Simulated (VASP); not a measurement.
Ba2YReO5 (a cell with a defect), 9 atoms in the cell. The cell holds a defect, 9 atoms: a = 5.845 Å, b = 5.845 Å, c = 5.845 Å, α = 60.00°, β = 60.00°, γ = 60.00°. 

```yaml
Program: VASP 6.6.1
Task: single point
Functional: PBE
Potentials_or_basis: VASP PAW PBE potentials, release 64 (Ba_sv, Y_sv, O, Re)
Cutoff: 520 eV
k_mesh: 3 × 3 × 3
Occupations: methfessel-paxton, width 0.15 eV
Spin: no spin polarisation
Dipole_correction: no
Further_INCAR_settings: ALGO = Normal; EDIFF = 1e-06; NBANDS = 44
```

Potentials or basis: VASP PAW PBE potentials, release 64 (Ba_sv, Y_sv, O, Re).

Launch:

```sh
$ cat potpaw_PBE.64/Ba_sv/POTCAR potpaw_PBE.64/Y_sv/POTCAR potpaw_PBE.64/O/POTCAR potpaw_PBE.64/Re/POTCAR > POTCAR
$ mpirun -np 1 vasp_std > vasp.out
```

Hardware: 1 thread of Intel(R) Xeon(R) 6975P-C (Granite Rapids), with other jobs on the host.

Problem. Estimate the wall time of this run.

Solution. Wall time 69 s on 1 thread of Intel(R) Xeon(R) 6975P-C (Granite Rapids), with other jobs on the host, peak memory 0.39 GiB. Counts: scf iterations 16, k points 14.
